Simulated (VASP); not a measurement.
# ScPt (Pm-3m) in VASP: single point with r2SCAN

Aim: the single point of ScPt with r2SCAN.

Everything below comes from runs of VASP 6.6.1. Logs are shortened: lines on timing, memory, paths and dates and some standing lists are left out, and cuts for length are marked.

### Step 1. The cell of the first run

It takes space group Pm-3m (No. 221, cubic). Conventional cell: a = 3.270 Å, b = 3.270 Å, c = 3.270 Å, α = 90.00°, β = 90.00°, γ = 90.00°. Sc (site symmetry m-3m) has 8 Pt at 2.83 Å and 6 Sc at 3.27 Å within 3.7 Å. Within 3.7 Å of Pt (site symmetry m-3m) lie 8 Sc at 2.83 Å and 6 Pt at 3.27 Å.

### Step 2. Single point, r2SCAN

File POSCAR:

```
ScPt
1.0
    3.2700000000      0.0000000000      0.0000000000
    0.0000000000      3.2700000000      0.0000000000
    0.0000000000      0.0000000000      3.2700000000
Sc Pt
1 1
Direct
    0.5000000000      0.5000000000      0.5000000000
    0.0000000000      0.0000000000      0.0000000000
```

File INCAR.step1:

```
SYSTEM = ScPt
ALGO = Normal ; EDIFF = 1E-4
ENCUT = 520 ; GGA = PE
ISMEAR = 0 ; LASPH = .True.
LCHARG = .False. ; LREAL = .False.
LWAVE = .True. ; NBANDS = 18
NELM = 80 ; PREC = Accurate
SIGMA = 0.15
```

File INCAR.step2:

```
SYSTEM = ScPt
ALGO = Normal ; EDIFF = 1E-7
ENCUT = 520 ; ISIF = 2
ISMEAR = 0 ; ISTART = 1
LASPH = .True. ; LCHARG = .False.
LMIXTAU = .True. ; LREAL = .False.
LWAVE = .False. ; METAGGA = R2SCAN
NBANDS = 18 ; NELM = 80
PREC = Accurate ; SIGMA = 0.15
```

File KPOINTS:

```
k-points
0
Gamma
  14 14 14
  0 0 0
```

Potentials or basis: VASP PAW PBE potentials, release 64 (Sc_sv, Pt).

On the command line:

```
> cat potpaw_PBE.64/Sc_sv/POTCAR potpaw_PBE.64/Pt/POTCAR > POTCAR
> cp INCAR.step1 INCAR
> mpirun -np 1 vasp_std > vasp.out
> cp INCAR.step2 INCAR
> mpirun -np 1 vasp_std > vasp.out
```

OUTCAR:

```text
SYSTEM = ScPt
   EDIFF = 1E-7
   ENCUT = 520
   ISIF = 2
   ISMEAR = 0
   ISTART = 1
   LASPH = .True.
   LREAL = .False.
   METAGGA = R2SCAN
   NELM = 80
   PREC = Accurate

 ion  position               nearest neighbor table
   1  0.500  0.500  0.500-   2 2.83   2 2.83   2 2.83   2 2.83   2 2.83   2 2.83   2 2.83   2 2.83

   2  0.000  0.000  0.000-   1 2.83   1 2.83   1 2.83   1 2.83   1 2.83   1 2.83   1 2.83   1 2.83

  LATTYP: Found a simple cubic cell.
 ALAT       =     3.2700000000

  Lattice vectors:

 A1 = (   3.2700000000,   0.0000000000,   0.0000000000)
 A2 = (   0.0000000000,   3.2700000000,   0.0000000000)
 A3 = (   0.0000000000,   0.0000000000,   3.2700000000)

Analysis of symmetry for initial positions (statically):
=====================================================================
 Subroutine PRICEL returns:
 Original cell was already a primitive cell.

 Routine SETGRP: Setting up the symmetry group for a
 simple cubic supercell.

 Subroutine GETGRP returns: Found 48 space group operations
 (whereof 48 operations were pure point group operations)
 out of a pool of 48 trial point group operations.

The static configuration has the point symmetry O_h .

Analysis of symmetry for dynamics (positions and initial velocities):
=====================================================================
 Subroutine PRICEL returns:
 Original cell was already a primitive cell.

 Routine SETGRP: Setting up the symmetry group for a
 simple cubic supercell.

 Subroutine GETGRP returns: Found 48 space group operations
 (whereof 48 operations were pure point group operations)
 out of a pool of 48 trial point group operations.

The dynamic configuration has the point symmetry O_h .

 Subroutine INISYM returns: Found 48 space group operations
 (whereof 48 operations are pure point group operations),
 and found     1 'primitive' translations

----------------------------------------------------------------------------------------

                                     Primitive cell

  volume of cell :      34.9658

  direct lattice vectors                    reciprocal lattice vectors
     3.270000000  0.000000000  0.000000000     0.305810398  0.000000000  0.000000000
     0.000000000  3.270000000  0.000000000     0.000000000  0.305810398  0.000000000
     0.000000000  0.000000000  3.270000000     0.000000000  0.000000000  0.305810398

  length of vectors
     3.270000000  3.270000000  3.270000000     0.305810398  0.305810398  0.305810398

  position of ions in fractional coordinates (direct lattice)
     0.500000000  0.500000000  0.500000000
     0.000000000  0.000000000  0.000000000

  ion indices of the primitive-cell ions
   primitive index   ion index
                 1           1
                 2           2

----------------------------------------------------------------------------------------

 KPOINTS: k-points

Automatic generation of k-mesh.
 Grid dimensions read from file:
 generate k-points for:   14   14   14

 Generating k-lattice:

  Cartesian coordinates                     Fractional coordinates (reciprocal lattice)
     0.021843600  0.000000000  0.000000000     0.071428571  0.000000000  0.000000000
     0.000000000  0.021843600  0.000000000     0.000000000  0.071428571  0.000000000
     0.000000000  0.000000000  0.021843600     0.000000000  0.000000000  0.071428571

  Length of vectors
     0.021843600  0.021843600  0.021843600

  Shift w.r.t. Gamma in fractional coordinates (k-lattice)
     0.000000000  0.000000000  0.000000000

 Subroutine IBZKPT returns following result:
 ===========================================

 Found    120 irreducible k-points:

 Following reciprocal coordinates:
            Coordinates               Weight
  0.000000  0.000000  0.000000      1.000000
  0.071429  0.000000  0.000000      6.000000
  0.142857  0.000000  0.000000      6.000000
  0.214286  0.000000  0.000000      6.000000
  0.285714  0.000000  0.000000      6.000000
  0.357143  0.000000  0.000000      6.000000
[... 16 lines left out ...]
  0.285714  0.214286  0.000000     24.000000
  0.357143  0.214286  0.000000     24.000000
 [... further k-points ...]
   k-points           NKPTS =    120   k-points in BZ     NKDIM =    120   number of bands    NBANDS=     18
   number of dos      NEDOS =    301   number of ions     NIONS =      2
   total plane-waves  NPLWV =  13824
   dimension x,y,z NGX =    24 NGY =   24 NGZ =   24
   dimension x,y,z NGXF=    48 NGYF=   48 NGZF=   48
   ions per type =               1   1
   NGX,Y,Z   is equivalent  to a cutoff of  12.20, 12.20, 12.20 a.u.
   NGXF,Y,Z  is equivalent  to a cutoff of  24.40, 24.40, 24.40 a.u.
 SYSTEM =  ScPt
   PREC   = accura    normal or accurate (medium, high low for compatibility)
   ISTART =      1    job   : 0-new  1-cont  2-samecut
   ICHARG =      0    charge: 1-file 2-atom 10-const
   ISPIN  =      1    spin polarized calculation?
   LNONCOLLINEAR =      F non collinear calculations
   LSORBIT =      F    spin-orbit coupling
   LASPH  =      T    aspherical Exc in radial PAW
   ENCUT  =  520.0 eV  38.22 Ry    6.18 a.u.   6.08  6.08  6.08*2*pi/ulx,y,z
   NELM   =     80;   NELMIN=  2; NELMDL=  0     # of ELM steps
   EDIFF  = 0.1E-06   stopping-criterion for ELM
   LREAL  =      F    real-space projection
   EDIFFG = 0.1E-05   stopping-criterion for IOM
   NSW    =      0    number of steps for IOM
   IBRION =     -1    ionic relax: 0-MD 1-quasi-New 2-CG
   NFREE  =      0    steps in history (QN), initial steepest desc. (CG)
   ISIF   =      2    stress and relaxation
   ISYM   =      2    0-nonsym 1-usesym 2-fastsym
   POTIM  = 0.5000    time-step for ionic-motion
   TEBEG  =    0.0;   TEEND  =   0.0 temperature during run
   PSTRESS=    0.0 pullay stress
   NELECT =      21.0000    total number of electrons
   NUPDOWN=      -1.0000    fix difference up-down
   EMIN   =  10.00;   EMAX   =-10.00  energy-range for DOS
   EFERMI =   0.00;   METHOD = LEGACY
   ISMEAR =     0;   SIGMA  =   0.15  broadening in eV -4-tet -1-fermi 0-gaus
   EFERMI_NEDOS =   21; number of points for ismear=-14 and -15
   IALGO  =     38    algorithm
   IMIX   =      4    mixing-type and parameters
     AMIX     =   0.40;   BMIX     =  1.00
     AMIX_MAG =   1.60;   BMIX_MAG =  1.00
  volume/ion in A,a.u.               =      17.48       117.98
  Fermi-wavevector in a.u.,A,eV,Ry     =   1.381233  2.610151 25.957245  1.907804
  Thomas-Fermi vector in A             =   2.506036
   LORBIT       =      0    0 simple, 1 ext, 2 COOP (PROOUT), +10 PAW based schemes
   METAGGA = R2SCAN    functional components
   LHFCALC =     F    Hartree Fock is set to
   AEXX    =    0.0000 exact exchange contribution
   IVDW    =     0    specifies the selected vdW correction
   LEPSILON=     F    determine dielectric tensor
   LRPA    =     F    only Hartree local field effects (RPA)
 non-spin polarized calculation
 Gauss-broadening in eV      SIGMA  =   0.15
  energy-cutoff  :      520.00
  volume of cell :       34.97
 maximum number of plane-waves:       968
   NGX = 13   NGY = 13   NGZ = 13

 number of electron      20.9999992 magnetization

 Free energy of the ion-electron system (eV)
  ---------------------------------------------------
  ext. energy  EPLUGINS =         0.00000000
  ---------------------------------------------------
  free energy    TOTEN  =       -65.50267473 eV

  energy without entropy =      -65.49200573  energy(sigma->0) =      -65.49734023

 E-fermi :   8.0250     XC(G=0): -12.9123

 val. band max:        7.9741945328   @ k =   0.4286   0.4286   0.2857
 cond. band min:       8.0395629479   @ k =   0.5000   0.4286   0.0000
 fundamental gap:      0.0653684151
 Fermi energy:         8.0250296912

 k-point     1 :       0.0000    0.0000    0.0000
  band No.  band energies     occupation
      1     -43.9784      2.00000
      2     -21.5365      2.00000
      3     -21.5365      2.00000
      4     -21.5365      2.00000
      5      -0.5112      2.00000
      6       2.5450      2.00000
[... 10 lines left out ...]
     17      15.6444      0.00000
     18      15.6444      0.00000

 k-point     2 :       0.0714    0.0000    0.0000
  band No.  band energies     occupation
      1     -43.9773      2.00000
      2     -21.5487      2.00000
      3     -21.5359      2.00000
      4     -21.5359      2.00000
      5      -0.4135      2.00000
      6       2.5793      2.00000
[... 10 lines left out ...]
     17      15.9742      0.00000
     18      15.9742      0.00000

 k-point     3 :       0.1429    0.0000    0.0000
  band No.  band energies     occupation
      1     -43.9742      2.00000
      2     -21.5826      2.00000
      3     -21.5342      2.00000
      4     -21.5342      2.00000
      5      -0.1278      2.00000
      6       2.6786      2.00000
[... 10 lines left out ...]
     17      16.8077      0.00000
     18      16.8077      0.00000

 k-point     4 :       0.2143    0.0000    0.0000
  band No.  band energies     occupation
      1     -43.9697      2.00000
      2     -21.6312      2.00000
      3     -21.5317      2.00000
      4     -21.5317      2.00000
      5       0.3200      2.00000
      6       2.8317      2.00000
[... 375 lines left out ...]
      4     -21.5249      2.00000
      5       1.0255      2.00000
      6       3.1083      2.00000
[... 10 lines left out ...]
     17      15.6835      0.00000
     18      19.0894      0.00000

 k-point    23 :       0.2857    0.2143    0.0000
  band No.  band energies     occupation
      1     -43.9570      2.00000
      2     -21.6722      2.00000
      3     -21.6132      2.00000
      4     -21.5210      2.00000
      5       1.4620      2.00000
      6       3.2218      2.00000
[... 10 lines left out ...]
     17      16.1679      0.00000
     18      19.9540      0.00000

 k-point    24 :       0.3571    0.2143    0.0000
  band No.  band energies     occupation
      1     -43.9529      2.00000
      2     -21.7163      2.00000
      3     -21.6086      2.00000
      4     -21.5175      2.00000
      5       1.8762      2.00000
      6       3.2942      2.00000
[... 10 lines left out ...]
     17      16.9197      0.00000
     18      20.9688      0.00000

 [... further k-points ...]

------------------------ aborting loop because EDIFF is reached ----------------------------------------

  FORCE on cell =-STRESS in cart. coord.  units (eV):
  Direction    XX          YY          ZZ          XY          YZ          ZX
  --------------------------------------------------------------------------------------
  -------------------------------------------------------------------------------------
  Total        0.5972027      0.5972027      0.5972027      0.0000000      0.0000000      0.0000000
  in kB       27.3646012     27.3646012     27.3646012      0.0000000      0.0000000      0.0000000
  external PRESSURE =      27.3646012 kB  Pullay stress =       0.0000000 kB

 VOLUME and BASIS-vectors are now :
 -----------------------------------------------------------------------------
  energy-cutoff  :      520.00
  volume of cell :       34.97
      direct lattice vectors                 reciprocal lattice vectors
     3.270000000  0.000000000  0.000000000     0.305810398  0.000000000  0.000000000
     0.000000000  3.270000000  0.000000000     0.000000000  0.305810398  0.000000000
     0.000000000  0.000000000  3.270000000     0.000000000  0.000000000  0.305810398

 POSITION                                       TOTAL-FORCE (eV/Angst)
 -----------------------------------------------------------------------------------
      1.63500      1.63500      1.63500         0.000000      0.000000      0.000000
      0.00000      0.00000      0.00000         0.000000      0.000000      0.000000
 -----------------------------------------------------------------------------------
    total drift:                                0.000000      0.000000     -0.000000

  FREE ENERGIE OF THE ION-ELECTRON SYSTEM (eV)
  ---------------------------------------------------
  free  energy   TOTEN  =       -65.5026747319 eV

  energy  without entropy=      -65.4920057282  energy(sigma->0) =      -65.49734023
```

It took 2.2 min on 1 thread of Intel Xeon Platinum 8259CL at 2.50GHz (Skylake/Cascade Lake), shared host; peak memory 0.2 GiB.

What came out:

```
Free energy            : -65.5027 eV
Pressure               : 2.7 GPa
Band gap on the k mesh : zero (an odd number of electrons rules out a gap without spin polarisation)
```

Caveat: the PAW data sets were made with another functional, which shifts forces and pressure a little; spin-orbit coupling is left out, which moves the levels of the heavy elements.
